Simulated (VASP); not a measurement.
# NaCa3 (I4/mmm) in VASP: further runs, part 2 of 2

VASP 6.6.1. The steps go on from the part before.

## Step 3: Single point, r2SCAN

File POSCAR:

```
NaCa3
1.0
   -2.7130700000      2.7130700000      5.7366300000
    2.7130700000     -2.7130700000      5.7366300000
    2.7130700000      2.7130700000     -5.7366300000
Na Ca
1 3
Direct
    0.0000000000      0.0000000000      0.0000000000
    0.7500000000      0.2500000000      0.5000000000
    0.2500000000      0.7500000000      0.5000000000
    0.5000000000      0.5000000000      0.0000000000
```

File INCAR.step1:

```
PREC = Accurate ; ENCUT = 520
ISMEAR = -1 ; SIGMA = 0.15
LREAL = F ; LASPH = T
NELM = 80 ; NBANDS = 26
GGA = PE ; ALGO = Normal
EDIFF = 1E-4 ; LWAVE = T
LCHARG = F
```

File INCAR.step2:

```
PREC = Accurate ; ENCUT = 520
EDIFF = 1E-7 ; ISMEAR = -1
SIGMA = 0.15 ; LREAL = F
LASPH = T ; NELM = 80
ALGO = Normal ; ISIF = 2
LWAVE = F ; LCHARG = T
METAGGA = R2SCAN ; LMIXTAU = T
LELF = T ; LVHAR = T
NBANDS = 26 ; ISTART = 1
```

File KPOINTS:

```
regular mesh
0
Gamma
  6 6 6
```

Potentials or basis: VASP PAW PBE potentials, release 64 (Na_pv, Ca_sv).

Started as:

```
> cat potpaw_PBE.64/Na_pv/POTCAR potpaw_PBE.64/Ca_sv/POTCAR > POTCAR
> cp INCAR.step1 INCAR
> mpirun -np 1 vasp_std > vasp.out
> cp INCAR.step2 INCAR
> mpirun -np 1 vasp_std > vasp.out
```

OUTCAR:

```text
PREC = Accurate
   ENCUT = 520
   EDIFF = 1E-7
   ISMEAR = -1
   LREAL = F
   LASPH = T
   NELM = 80
   ISIF = 2
   METAGGA = R2SCAN
   ISTART = 1

 ion  position               nearest neighbor table
   1  0.000  0.000  0.000-
   2  0.750  0.250  0.500-
   3  0.250  0.750  0.500-
   4  0.500  0.500  0.000-

  LATTYP: Found a body centered tetragonal cell.
 ALAT       =     5.4261400000
 C/A-ratio  =     2.1144423107

  Lattice vectors:

 A1 = (  -2.7130700000,   2.7130700000,   5.7366300000)
 A2 = (   2.7130700000,  -2.7130700000,   5.7366300000)
 A3 = (   2.7130700000,   2.7130700000,  -5.7366300000)

Analysis of symmetry for initial positions (statically):
=====================================================================
 Subroutine PRICEL returns:
 Original cell was already a primitive cell.

 Routine SETGRP: Setting up the symmetry group for a
 body centered tetragonal supercell.

 Subroutine GETGRP returns: Found 16 space group operations
 (whereof 16 operations were pure point group operations)
 out of a pool of 16 trial point group operations.

The static configuration has the point symmetry D_4h.

Analysis of symmetry for dynamics (positions and initial velocities):
=====================================================================
 Subroutine PRICEL returns:
 Original cell was already a primitive cell.

 Routine SETGRP: Setting up the symmetry group for a
 body centered tetragonal supercell.

 Subroutine GETGRP returns: Found 16 space group operations
 (whereof 16 operations were pure point group operations)
 out of a pool of 16 trial point group operations.

The dynamic configuration has the point symmetry D_4h.

[... 115 lines left out ...]
   EMIN   =  10.00;   EMAX   =-10.00  energy-range for DOS
   EFERMI =   0.00;   METHOD = LEGACY
   ISMEAR =    -1;   SIGMA  =   0.15  broadening in eV -4-tet -1-fermi 0-gaus
   EFERMI_NEDOS =   21; number of points for ismear=-14 and -15
   IALGO  =     38    algorithm
   IMIX   =      4    mixing-type and parameters
     AMIX     =   0.40;   BMIX     =  1.00
     AMIX_MAG =   1.60;   BMIX_MAG =  1.00
  volume/ion in A,a.u.               =      42.23       284.95
  Fermi-wavevector in a.u.,A,eV,Ry     =   0.986876  1.864925 13.251036  0.973924
  Thomas-Fermi vector in A             =   2.118289
   LORBIT       =      0    0 simple, 1 ext, 2 COOP (PROOUT), +10 PAW based schemes
   METAGGA = R2SCAN    functional components
   LHFCALC =     F    Hartree Fock is set to
   AEXX    =    0.0000 exact exchange contribution
   IVDW    =     0    specifies the selected vdW correction
   LEPSILON=     F    determine dielectric tensor
   LRPA    =     F    only Hartree local field effects (RPA)
 non-spin polarized calculation
  energy-cutoff  :      520.00
  volume of cell :      168.90
 maximum number of plane-waves:      4573
 NGX is ok and might be reduce to    54
   NGX = 25   NGY = 25   NGZ = 25

 number of electron      37.0000004 magnetization

 Free energy of the ion-electron system (eV)
  ---------------------------------------------------
  ext. energy  EPLUGINS =         0.00000000
  ---------------------------------------------------
  free energy    TOTEN  =       -24.50022695 eV

  energy without entropy =      -24.21245060  energy(sigma->0) =      -24.35633877

 E-fermi :   1.5224     XC(G=0):  -7.8493

 val. band max:        1.4931585836   @ k =   0.3333   0.0000   0.0000
 cond. band min:       1.5455414146   @ k =  -0.3333   0.3333   0.0000
 fundamental gap:      0.0523828310
 Fermi energy:         1.5223801673

 k-point     1 :       0.0000    0.0000    0.0000
  band No.  band energies     occupation
      1     -42.5759      2.00000
      2     -42.5110      2.00000
      3     -42.4995      2.00000
      4     -23.8086      2.00000
      5     -23.8085      2.00000
      6     -23.7998      2.00000
[... 685 lines left out ...]
     25       3.2200      0.00002
     26       4.2079      0.00000

 [... further k-points ...]

------------------------ aborting loop because EDIFF is reached ----------------------------------------

  FORCE on cell =-STRESS in cart. coord.  units (eV):
  Direction    XX          YY          ZZ          XY          YZ          ZX
  --------------------------------------------------------------------------------------
  -------------------------------------------------------------------------------------
  Total        0.0028190      0.0028190     -0.0443475      0.0000000      0.0000000      0.0000000
  in kB        0.0267404      0.0267404     -0.4206691      0.0000000      0.0000000      0.0000000
  external PRESSURE =      -0.1223961 kB  Pullay stress =       0.0000000 kB

 VOLUME and BASIS-vectors are now :
 -----------------------------------------------------------------------------
  energy-cutoff  :      520.00
  volume of cell :      168.90
      direct lattice vectors                 reciprocal lattice vectors
    -2.713070000  2.713070000  5.736630000     0.000000000  0.184293070  0.087159186
     2.713070000 -2.713070000  5.736630000     0.184293070  0.000000000  0.087159186
     2.713070000  2.713070000 -5.736630000     0.184293070  0.184293070  0.000000000

 POSITION                                       TOTAL-FORCE (eV/Angst)
 -----------------------------------------------------------------------------------
      0.00000      0.00000      0.00000        -0.000000      0.000000      0.000000
      0.00000      2.71307      2.86831         0.000000      0.000000      0.000000
      2.71307      0.00000      2.86831        -0.000000     -0.000000     -0.000000
      0.00000      0.00000      5.73663        -0.000000      0.000000      0.000000
 -----------------------------------------------------------------------------------
    total drift:                                0.000000      0.000000      0.000000

  FREE ENERGIE OF THE ION-ELECTRON SYSTEM (eV)
  ---------------------------------------------------
  free  energy   TOTEN  =       -24.5002269479 eV

  energy  without entropy=      -24.2124505986  energy(sigma->0) =      -24.35633877
```

Run time: 9.7 min. Hardware: 1 thread of Intel Xeon 6975P-C (Granite Rapids), shared host; peak memory 0.48 GiB.

What came out:

```
Free energy            : -24.5002 eV
Pressure               : 0.0 GPa
Band gap on the k mesh : zero (an odd number of electrons rules out a gap without spin polarisation)
```

Caveat: the PAW data sets were made with another functional, which shifts forces and pressure a little.

## Step 4: Single point, r2SCAN

POSCAR is that of step 3.

File INCAR.step1:

```
PREC = Accurate
ENCUT = 520
ISMEAR = -1
SIGMA = 0.15
LREAL = False
LASPH = True
NELM = 60
NBANDS = 26
GGA = PE
ALGO = Normal
EDIFF = 1E-4
LWAVE = True
LCHARG = False
```

File INCAR.step2:

```
PREC = Accurate
ENCUT = 520
EDIFF = 1E-6
ISMEAR = -1
SIGMA = 0.15
LREAL = False
LASPH = True
NELM = 60
ALGO = Normal
ISIF = 2
LWAVE = False
LCHARG = False
METAGGA = R2SCAN
LMIXTAU = True
NBANDS = 26
ISTART = 1
```

File KPOINTS:

```
Automatic mesh
0
Gamma
  7 7 7
```

Potentials or basis: VASP PAW PBE potentials, release 64 (Na_pv, Ca_sv).

Started as:

```
> cat potpaw_PBE.64/Na_pv/POTCAR potpaw_PBE.64/Ca_sv/POTCAR > POTCAR
> cp INCAR.step1 INCAR
> mpirun -np 1 vasp_std > vasp.out
> cp INCAR.step2 INCAR
> mpirun -np 1 vasp_std > vasp.out
```

OUTCAR:

```text
PREC = Accurate
   ENCUT = 520
   EDIFF = 1E-6
   ISMEAR = -1
   LREAL = False
   LASPH = True
   NELM = 60
   ISIF = 2
   METAGGA = R2SCAN
   ISTART = 1

 ion  position               nearest neighbor table
   1  0.000  0.000  0.000-
   2  0.750  0.250  0.500-
   3  0.250  0.750  0.500-
   4  0.500  0.500  0.000-

  LATTYP: Found a body centered tetragonal cell.
 ALAT       =     5.4261400000
 C/A-ratio  =     2.1144423107

  Lattice vectors:

 A1 = (  -2.7130700000,   2.7130700000,   5.7366300000)
 A2 = (   2.7130700000,  -2.7130700000,   5.7366300000)
 A3 = (   2.7130700000,   2.7130700000,  -5.7366300000)

Analysis of symmetry for initial positions (statically):
=====================================================================
 Subroutine PRICEL returns:
 Original cell was already a primitive cell.

 Routine SETGRP: Setting up the symmetry group for a
 body centered tetragonal supercell.

 Subroutine GETGRP returns: Found 16 space group operations
[... 165 lines left out ...]
  free energy    TOTEN  =       -24.49894294 eV

  energy without entropy =      -24.20633438  energy(sigma->0) =      -24.35263866

 E-fermi :   1.5211     XC(G=0):  -7.8492

 val. band max:        1.5179740743   @ k =  -0.4286   0.2857   0.0000
 cond. band min:       1.5228942752   @ k =   0.2857   0.2857   0.1429
 fundamental gap:      0.0049202010
 Fermi energy:         1.5211306557

 k-point     1 :       0.0000    0.0000    0.0000
  band No.  band energies     occupation
      1     -42.5748      2.00000
      2     -42.5096      2.00000
      3     -42.4981      2.00000
      4     -23.8077      2.00000
      5     -23.8076      2.00000
      6     -23.7989      2.00000
[... 685 lines left out ...]
     25       3.8718      0.00000
     26       3.8724      0.00000

 [... further k-points ...]

------------------------ aborting loop because EDIFF is reached ----------------------------------------

  FORCE on cell =-STRESS in cart. coord.  units (eV):
  Direction    XX          YY          ZZ          XY          YZ          ZX
  --------------------------------------------------------------------------------------
  -------------------------------------------------------------------------------------
  Total       -0.0159618     -0.0159618     -0.0057723      0.0000000     -0.0000000      0.0000000
  in kB       -0.1514099     -0.1514099     -0.0547543      0.0000000     -0.0000000      0.0000000
  external PRESSURE =      -0.1191913 kB  Pullay stress =       0.0000000 kB

 VOLUME and BASIS-vectors are now :
 -----------------------------------------------------------------------------
  energy-cutoff  :      520.00
  volume of cell :      168.90
      direct lattice vectors                 reciprocal lattice vectors
    -2.713070000  2.713070000  5.736630000     0.000000000  0.184293070  0.087159186
     2.713070000 -2.713070000  5.736630000     0.184293070  0.000000000  0.087159186
     2.713070000  2.713070000 -5.736630000     0.184293070  0.184293070  0.000000000

 POSITION                                       TOTAL-FORCE (eV/Angst)
 -----------------------------------------------------------------------------------
      0.00000      0.00000      0.00000        -0.000000      0.000000     -0.000000
      0.00000      2.71307      2.86831        -0.000000      0.000000      0.000000
      2.71307      0.00000      2.86831         0.000000     -0.000000      0.000000
      0.00000      0.00000      5.73663        -0.000000      0.000000     -0.000000
 -----------------------------------------------------------------------------------
    total drift:                                0.000000      0.000000      0.000000

  FREE ENERGIE OF THE ION-ELECTRON SYSTEM (eV)
  ---------------------------------------------------
  free  energy   TOTEN  =       -24.4989429355 eV

  energy  without entropy=      -24.2063343836  energy(sigma->0) =      -24.35263866
```

It took 11 min on 1 thread of Intel Xeon 6975P-C (Granite Rapids), shared host; peak memory 0.51 GiB.

What came out:

```yaml
Free_energy: -24.4989 eV
Pressure: 0.0 GPa
Band_gap_on_the_k_mesh: zero (an odd number of electrons rules out a gap without spin polarisation)
```

Caveat: the PAW data sets were made with another functional, which shifts forces and pressure a little.

## Step 5: The runs side by side

```tsv
k mesh	gap on the mesh (eV)	pressure (GPa)
5 × 5 × 5	none	0.0
6 × 6 × 6	none	0.0
7 × 7 × 7	none	0.0
```

Alike in all rows: task single point; level r2SCAN; potentials or basis VASP PAW PBE potentials, release 64 (Na_pv, Ca_sv); no spin polarisation; cell as given; cutoff (eV) 520; smearing fermi-dirac 0.15 eV.

Caveats: the PAW data sets were made with another functional, which shifts forces and pressure a little.

Absolute energies hang on the potentials; compare differences alone.

The gap in the log of VASP goes by the Fermi energy; the results here count the filled bands.